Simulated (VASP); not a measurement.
# CdAg (P4/mmm) in VASP: notebook, part 2 of 2

VASP 6.6.1. The steps go on from the part before.

**3. Single point, r2SCAN (strain +0.030 along x and y, +0.000 along z)**

The input, POSCAR:

```
CdAg
1.0
    3.4299000000      0.0000000000      0.0000000000
    0.0000000000      3.4299000000      0.0000000000
    0.0000000000      0.0000000000      3.3300000000
Cd Ag
1 1
Direct
    0.5000000000      0.5000000000      0.5000000000
    0.0000000000      0.0000000000      0.0000000000
```

The input, INCAR.step1:

```
  ALGO = Normal
  EDIFF = 1E-4
  ENCUT = 520
  GGA = PE
  ISMEAR = 0
  LASPH = True
  LCHARG = False
  LREAL = False
  LWAVE = True
  NBANDS = 18
  NELM = 100
  PREC = Accurate
  SIGMA = 0.15
```

The input, INCAR.step2:

```
  ALGO = Normal
  EDIFF = 1E-7
  ENCUT = 520
  ISIF = 2
  ISMEAR = 0
  ISTART = 1
  LASPH = True
  LCHARG = False
  LMIXTAU = True
  LREAL = False
  LWAVE = False
  METAGGA = R2SCAN
  NBANDS = 18
  NELM = 100
  PREC = Accurate
  SIGMA = 0.15
```

The input, KPOINTS:

```
k-points
0
Gamma
  14 14 14
```

Potentials or basis: VASP PAW PBE potentials, release 64 (Cd, Ag).

Command:

```sh
> cat potpaw_PBE.64/Cd/POTCAR potpaw_PBE.64/Ag/POTCAR > POTCAR
> cp INCAR.step1 INCAR
> mpirun -np 1 vasp_std > vasp.out
> cp INCAR.step2 INCAR
> mpirun -np 1 vasp_std > vasp.out
```

OUTCAR:

```text
EDIFF = 1E-7
   ENCUT = 520
   ISIF = 2
   ISMEAR = 0
   ISTART = 1
   LASPH = True
   LREAL = False
   METAGGA = R2SCAN
   NELM = 100
   PREC = Accurate

 ion  position               nearest neighbor table
   1  0.500  0.500  0.500-   2 2.94   2 2.94   2 2.94   2 2.94   2 2.94   2 2.94   2 2.94   2 2.94

   2  0.000  0.000  0.000-   1 2.94   1 2.94   1 2.94   1 2.94   1 2.94   1 2.94   1 2.94   1 2.94

  LATTYP: Found a simple tetragonal cell.
 ALAT       =     3.4299000000
 C/A-ratio  =     0.9708737864

  Lattice vectors:

 A1 = (   3.4299000000,   0.0000000000,   0.0000000000)
 A2 = (   0.0000000000,   3.4299000000,   0.0000000000)
 A3 = (   0.0000000000,   0.0000000000,   3.3300000000)

Analysis of symmetry for initial positions (statically):
=====================================================================
 Subroutine PRICEL returns:
 Original cell was already a primitive cell.

 Routine SETGRP: Setting up the symmetry group for a
 simple tetragonal supercell.

 Subroutine GETGRP returns: Found 16 space group operations
 (whereof 16 operations were pure point group operations)
 out of a pool of 16 trial point group operations.

The static configuration has the point symmetry D_4h.

Analysis of symmetry for dynamics (positions and initial velocities):
=====================================================================
 Subroutine PRICEL returns:
 Original cell was already a primitive cell.

 Routine SETGRP: Setting up the symmetry group for a
 simple tetragonal supercell.

 Subroutine GETGRP returns: Found 16 space group operations
 (whereof 16 operations were pure point group operations)
 out of a pool of 16 trial point group operations.

The dynamic configuration has the point symmetry D_4h.

[... 111 lines left out ...]
   EMIN   =  10.00;   EMAX   =-10.00  energy-range for DOS
   EFERMI =   0.00;   METHOD = LEGACY
   ISMEAR =     0;   SIGMA  =   0.15  broadening in eV -4-tet -1-fermi 0-gaus
   EFERMI_NEDOS =   21; number of points for ismear=-14 and -15
   IALGO  =     38    algorithm
   IMIX   =      4    mixing-type and parameters
     AMIX     =   0.40;   BMIX     =  1.00
     AMIX_MAG =   1.60;   BMIX_MAG =  1.00
  volume/ion in A,a.u.               =      19.59       132.18
  Fermi-wavevector in a.u.,A,eV,Ry     =   1.370824  2.590482 25.567506  1.879159
  Thomas-Fermi vector in A             =   2.496576
   LORBIT       =      0    0 simple, 1 ext, 2 COOP (PROOUT), +10 PAW based schemes
   METAGGA = R2SCAN    functional components
   LHFCALC =     F    Hartree Fock is set to
   AEXX    =    0.0000 exact exchange contribution
   IVDW    =     0    specifies the selected vdW correction
   LEPSILON=     F    determine dielectric tensor
   LRPA    =     F    only Hartree local field effects (RPA)
 non-spin polarized calculation
 Gauss-broadening in eV      SIGMA  =   0.15
  energy-cutoff  :      520.00
  volume of cell :       39.17
 maximum number of plane-waves:      1080
 NGX is ok and might be reduce to    28
   NGX = 13   NGY = 13   NGZ = 13

 number of electron      23.0000005 magnetization

 Free energy of the ion-electron system (eV)
  ---------------------------------------------------
  ext. energy  EPLUGINS =         0.00000000
  ---------------------------------------------------
  free energy    TOTEN  =       -41.56178777 eV

  energy without entropy =      -41.55576555  energy(sigma->0) =      -41.55877666

 E-fermi :   5.2552     XC(G=0): -12.2931

 val. band max:        5.2506158764   @ k =   0.4286   0.2143   0.3571
 cond. band min:       5.2808618585   @ k =   0.5000   0.5000   0.2143
 fundamental gap:      0.0302459820
 Fermi energy:         5.2551995698

 k-point     1 :       0.0000    0.0000    0.0000
  band No.  band energies     occupation
      1      -4.5201      2.00000
      2      -4.4868      2.00000
      3      -3.9065      2.00000
      4      -3.8625      2.00000
      5      -3.8625      2.00000
      6      -3.4284      2.00000
[... 481 lines left out ...]
      5      -3.8887      2.00000
      6      -1.0816      2.00000
[... 10 lines left out ...]
     17      19.0179      0.00000
     18      19.2583      0.00000

 [... further k-points ...]

------------------------ aborting loop because EDIFF is reached ----------------------------------------

  FORCE on cell =-STRESS in cart. coord.  units (eV):
  Direction    XX          YY          ZZ          XY          YZ          ZX
  --------------------------------------------------------------------------------------
  -------------------------------------------------------------------------------------
  Total       -0.8001316     -0.8001316     -0.7389668      0.0000000     -0.0000000      0.0000000
  in kB      -32.7238858    -32.7238858    -30.2223599      0.0000000     -0.0000000      0.0000000
  external PRESSURE =     -31.8900438 kB  Pullay stress =       0.0000000 kB

 VOLUME and BASIS-vectors are now :
 -----------------------------------------------------------------------------
  energy-cutoff  :      520.00
  volume of cell :       39.17
      direct lattice vectors                 reciprocal lattice vectors
     3.429900000  0.000000000  0.000000000     0.291553690  0.000000000  0.000000000
     0.000000000  3.429900000  0.000000000     0.000000000  0.291553690  0.000000000
     0.000000000  0.000000000  3.330000000     0.000000000  0.000000000  0.300300300

 POSITION                                       TOTAL-FORCE (eV/Angst)
 -----------------------------------------------------------------------------------
      1.71495      1.71495      1.66500         0.000000      0.000000      0.000000
      0.00000      0.00000      0.00000         0.000000      0.000000      0.000000
 -----------------------------------------------------------------------------------
    total drift:                                0.000000      0.000000      0.000000

  FREE ENERGIE OF THE ION-ELECTRON SYSTEM (eV)
  ---------------------------------------------------
  free  energy   TOTEN  =       -41.5617877736 eV

  energy  without entropy=      -41.5557655524  energy(sigma->0) =      -41.55877666
```

OUTCAR.step1:

```text
EDIFF = 1E-4
   ENCUT = 520
   GGA = PE
   ISMEAR = 0
   LASPH = True
[... 727 lines left out ...]
 -----------------------------------------------------------------------------------
      1.71495      1.71495      1.66500         0.000000      0.000000      0.000000
      0.00000      0.00000      0.00000         0.000000      0.000000      0.000000
 -----------------------------------------------------------------------------------
    total drift:                                0.000000      0.000000      0.000000

  FREE ENERGIE OF THE ION-ELECTRON SYSTEM (eV)
  ---------------------------------------------------
  free  energy   TOTEN  =        -3.5814283611 eV

  energy  without entropy=       -3.5752394829  energy(sigma->0) =       -3.57833392
```

OSZICAR.step1:

```text
N       E                     dE             d eps       ncg     rms          rms(c)
DAV:   1     0.151542401316E+03    0.15154E+03   -0.11841E+04 10504   0.122E+03
DAV:   2    -0.742809098173E+00   -0.15229E+03   -0.14591E+03 10696   0.308E+02
DAV:   3    -0.386806675094E+01   -0.31253E+01   -0.31185E+01 11706   0.509E+01
DAV:   4    -0.387641355876E+01   -0.83468E-02   -0.83462E-02 11036   0.244E+00
DAV:   5    -0.387647704007E+01   -0.63481E-04   -0.63481E-04 11166   0.226E-01    0.551E+00
DAV:   6    -0.359934049053E+01    0.27714E+00   -0.96444E-01 10676   0.100E+01    0.384E+00
DAV:   7    -0.358491373375E+01    0.14427E-01   -0.26697E-02 10724   0.235E+00    0.236E+00
DAV:   8    -0.358144761896E+01    0.34661E-02   -0.82684E-03 10898   0.897E-01    0.250E-01
DAV:   9    -0.358142836110E+01    0.19258E-04   -0.86298E-04 10852   0.389E-01
   1 F= -.35814284E+01 E0= -.35783339E+01  d E =-.618888E-02
```

It took 14 min on 1 thread of Intel Xeon 8259CL, shared host; peak memory 0.34 GiB.

Results:

```yaml
Free_energy: -41.5618 eV
Pressure: -3.2 GPa
Band_gap_on_the_k_mesh: zero (an odd number of electrons rules out a gap without spin polarisation)
```

Levels at points of the mesh, in eV from the Fermi level:
| k point | band 9 | band 10 | band 11 | band 12 | band 13 | band 14 | band 15 | band 16 |
| --- | --- | --- | --- | --- | --- | --- | --- | --- |
| (0.00, 0.00, 0.00) | -4.57 | -4.54 | -4.54 | 4.91 | 4.91 | 5.75 | 9.24 | 10.36 |
| (0.50, 0.00, 0.00) | -5.06 | -4.80 | -4.66 | -3.09 | 9.96 | 10.37 | 10.73 | 11.09 |
| (0.50, 0.50, 0.00) | -4.64 | -4.35 | -1.43 | -1.43 | 1.00 | 1.53 | 11.83 | 12.48 |
| (0.00, 0.00, 0.50) | -5.16 | -4.71 | -4.51 | -2.82 | 10.23 | 10.23 | 10.60 | 10.60 |
| (0.50, 0.00, 0.50) | -4.66 | -4.29 | -1.31 | -1.25 | 1.28 | 1.83 | 11.20 | 11.93 |
| (0.50, 0.50, 0.50) | -4.32 | -4.25 | 2.39 | 4.03 | 4.06 | 4.19 | 4.19 | 4.29 |

Caveat: the cell differs from its parent crystal (strain +0.030 along x and y, +0.000 along z); the cell stands under tension; the PAW data sets were made with another functional, which shifts forces and pressure a little.

**4. Single point, r2SCAN (strain +0.015 along x and y, +0.030 along z)**

The input, POSCAR:

```
CdAg
1.0
    3.3799500000      0.0000000000      0.0000000000
    0.0000000000      3.3799500000      0.0000000000
    0.0000000000      0.0000000000      3.4299000000
Cd Ag
1 1
Direct
    0.5000000000      0.5000000000      0.5000000000
    0.0000000000      0.0000000000      0.0000000000
```

The input, INCAR.step1:

```
SYSTEM = CdAg
  PREC = Accurate
  ENCUT = 520
  ISMEAR = 0
  SIGMA = 0.15
  LREAL = .FALSE.
  LASPH = .TRUE.
  NELM = 60
  NBANDS = 18
  GGA = PE
  ALGO = Normal
  EDIFF = 1E-4
  LWAVE = .TRUE.
  LCHARG = .FALSE.
```

The input, INCAR.step2:

```
SYSTEM = CdAg
  PREC = Accurate
  ENCUT = 520
  EDIFF = 1E-6
  ISMEAR = 0
  SIGMA = 0.15
  LREAL = .FALSE.
  LASPH = .TRUE.
  NELM = 60
  ALGO = Normal
  ISIF = 2
  LWAVE = .FALSE.
  LCHARG = .FALSE.
  METAGGA = R2SCAN
  LMIXTAU = .TRUE.
  NBANDS = 18
  ISTART = 1
```

The input, KPOINTS:

```
Automatic mesh
0
G
  14 14 14
  0 0 0
```

Potentials or basis: VASP PAW PBE potentials, release 64 (Cd, Ag).

Command:

```sh
> cat potpaw_PBE.64/Cd/POTCAR potpaw_PBE.64/Ag/POTCAR > POTCAR
> cp INCAR.step1 INCAR
> mpirun -np 1 vasp_std > vasp.out
> cp INCAR.step2 INCAR
> mpirun -np 1 vasp_std > vasp.out
```

OUTCAR:

```text
SYSTEM = CdAg
   PREC = Accurate
   ENCUT = 520
   EDIFF = 1E-6
   ISMEAR = 0
   LREAL = .FALSE.
   LASPH = .TRUE.
   NELM = 60
   ISIF = 2
   METAGGA = R2SCAN
   ISTART = 1

 ion  position               nearest neighbor table
   1  0.500  0.500  0.500-   2 2.94   2 2.94   2 2.94   2 2.94   2 2.94   2 2.94   2 2.94   2 2.94

   2  0.000  0.000  0.000-   1 2.94   1 2.94   1 2.94   1 2.94   1 2.94   1 2.94   1 2.94   1 2.94

  LATTYP: Found a simple tetragonal cell.
 ALAT       =     3.3799500000
 C/A-ratio  =     1.0147783251

  Lattice vectors:

 A1 = (   3.3799500000,   0.0000000000,   0.0000000000)
 A2 = (   0.0000000000,   3.3799500000,   0.0000000000)
 A3 = (   0.0000000000,   0.0000000000,   3.4299000000)

Analysis of symmetry for initial positions (statically):
=====================================================================
 Subroutine PRICEL returns:
 Original cell was already a primitive cell.

 Routine SETGRP: Setting up the symmetry group for a
 simple tetragonal supercell.

 Subroutine GETGRP returns: Found 16 space group operations
 (whereof 16 operations were pure point group operations)
 out of a pool of 16 trial point group operations.

The static configuration has the point symmetry D_4h.

Analysis of symmetry for dynamics (positions and initial velocities):
=====================================================================
 Subroutine PRICEL returns:
 Original cell was already a primitive cell.

 Routine SETGRP: Setting up the symmetry group for a
 simple tetragonal supercell.

 Subroutine GETGRP returns: Found 16 space group operations
 (whereof 16 operations were pure point group operations)
 out of a pool of 16 trial point group operations.

The dynamic configuration has the point symmetry D_4h.

 Subroutine INISYM returns: Found 16 space group operations
 (whereof 16 operations are pure point group operations),
 and found     1 'primitive' translations

----------------------------------------------------------------------------------------

[... 113 lines left out ...]
  volume/ion in A,a.u.               =      19.59       132.21
  Fermi-wavevector in a.u.,A,eV,Ry     =   1.370724  2.590293 25.563783  1.878885
  Thomas-Fermi vector in A             =   2.496485
   LORBIT       =      0    0 simple, 1 ext, 2 COOP (PROOUT), +10 PAW based schemes
   METAGGA = R2SCAN    functional components
   LHFCALC =     F    Hartree Fock is set to
   AEXX    =    0.0000 exact exchange contribution
   IVDW    =     0    specifies the selected vdW correction
   LEPSILON=     F    determine dielectric tensor
   LRPA    =     F    only Hartree local field effects (RPA)
 non-spin polarized calculation
 Gauss-broadening in eV      SIGMA  =   0.15
  energy-cutoff  :      520.00
  volume of cell :       39.18
 maximum number of plane-waves:      1072
 NGX is ok and might be reduce to    28
   NGX = 13   NGY = 13   NGZ = 13

 number of electron      22.9999996 magnetization

 Free energy of the ion-electron system (eV)
  ---------------------------------------------------
  ext. energy  EPLUGINS =         0.00000000
  ---------------------------------------------------
  free energy    TOTEN  =       -41.56224599 eV

  energy without entropy =      -41.55660607  energy(sigma->0) =      -41.55942603

 E-fermi :   5.2557     XC(G=0): -12.2922

 val. band max:        5.2497576143   @ k =   0.3571   0.3571   0.0714
 cond. band min:       5.2968562503   @ k =   0.0714   0.0714   0.2857
 fundamental gap:      0.0470986361
 Fermi energy:         5.2557282867

 k-point     1 :       0.0000    0.0000    0.0000
  band No.  band energies     occupation
      1      -4.5109      2.00000
      2      -4.4959      2.00000
      3      -3.8865      2.00000
      4      -3.8865      2.00000
      5      -3.8659      2.00000
      6      -3.4293      2.00000
[... 481 lines left out ...]
      5      -3.9237      2.00000
      6      -1.0231      2.00000
[... 10 lines left out ...]
     17      18.4956      0.00000
     18      18.6335      0.00000

 [... further k-points ...]

------------------------ aborting loop because EDIFF is reached ----------------------------------------

  FORCE on cell =-STRESS in cart. coord.  units (eV):
  Direction    XX          YY          ZZ          XY          YZ          ZX
  --------------------------------------------------------------------------------------
  -------------------------------------------------------------------------------------
  Total       -0.7937283     -0.7937283     -0.7835649      0.0000000      0.0000000      0.0000000
  in kB      -32.4549135    -32.4549135    -32.0393402      0.0000000      0.0000000      0.0000000
  external PRESSURE =     -32.3163891 kB  Pullay stress =       0.0000000 kB

 VOLUME and BASIS-vectors are now :
 -----------------------------------------------------------------------------
  energy-cutoff  :      520.00
  volume of cell :       39.18
      direct lattice vectors                 reciprocal lattice vectors
     3.379950000  0.000000000  0.000000000     0.295862365  0.000000000  0.000000000
     0.000000000  3.379950000  0.000000000     0.000000000  0.295862365  0.000000000
     0.000000000  0.000000000  3.429900000     0.000000000  0.000000000  0.291553690

 POSITION                                       TOTAL-FORCE (eV/Angst)
 -----------------------------------------------------------------------------------
      1.68998      1.68998      1.71495         0.000000      0.000000      0.000000
      0.00000      0.00000      0.00000         0.000000      0.000000      0.000000
 -----------------------------------------------------------------------------------
    total drift:                                0.000000      0.000000      0.000000

  FREE ENERGIE OF THE ION-ELECTRON SYSTEM (eV)
  ---------------------------------------------------
  free  energy   TOTEN  =       -41.5622459885 eV

  energy  without entropy=      -41.5566060720  energy(sigma->0) =      -41.55942603
```

OSZICAR.step1:

```text
N       E                     dE             d eps       ncg     rms          rms(c)
DAV:   1     0.151604294596E+03    0.15160E+03   -0.11875E+04 10512   0.123E+03
DAV:   2    -0.773269618086E+00   -0.15238E+03   -0.14608E+03 10712   0.309E+02
DAV:   3    -0.386849774144E+01   -0.30952E+01   -0.30883E+01 11642   0.508E+01
DAV:   4    -0.387669151560E+01   -0.81938E-02   -0.81931E-02 11068   0.242E+00
DAV:   5    -0.387675371025E+01   -0.62195E-04   -0.62194E-04 11064   0.224E-01    0.551E+00
DAV:   6    -0.359970235950E+01    0.27705E+00   -0.96231E-01 10668   0.100E+01    0.384E+00
DAV:   7    -0.358529768334E+01    0.14405E-01   -0.26569E-02 10688   0.235E+00    0.236E+00
DAV:   8    -0.358183978414E+01    0.34579E-02   -0.82620E-03 10928   0.897E-01    0.250E-01
DAV:   9    -0.358182058769E+01    0.19196E-04   -0.86444E-04 10834   0.389E-01
   1 F= -.35818206E+01 E0= -.35788562E+01  d E =-.592886E-02
```

It took 11 min on 1 thread of Intel Xeon 8259CL, shared host; peak memory 0.34 GiB.

What came out:

| Property | Result |
| --- | --- |
| Free energy | -41.5622 eV |
| Pressure | -3.2 GPa |
| Band gap on the k mesh | zero (an odd number of electrons rules out a gap without spin polarisation) |

Caveat: the cell differs from its parent crystal (strain +0.015 along x and y, +0.030 along z); the cell stands under tension; the PAW data sets were made with another functional, which shifts forces and pressure a little.

**5. The runs side by side**

| cell | gap on the mesh (eV) | pressure (GPa) |
| --- | --- | --- |
| a = 3.430, b = 3.430, c = 3.280 Å, 2 atoms | none | -2.1 |
| a = 3.430, b = 3.430, c = 3.330 Å, 2 atoms | none | -3.2 |
| a = 3.380, b = 3.380, c = 3.430 Å, 2 atoms | none | -3.2 |

Alike in all rows: task single point; level r2SCAN; potentials or basis VASP PAW PBE potentials, release 64 (Cd, Ag); no spin polarisation; k mesh 14 × 14 × 14; cutoff (eV) 520; smearing gaussian 0.15 eV.

Caveats: the PAW data sets were made with another functional, which shifts forces and pressure a little; the cell stands under tension (at least some runs).

Absolute energies hang on the potentials; compare differences alone.

The gap in the log of VASP goes by the Fermi energy; the results here count the filled bands.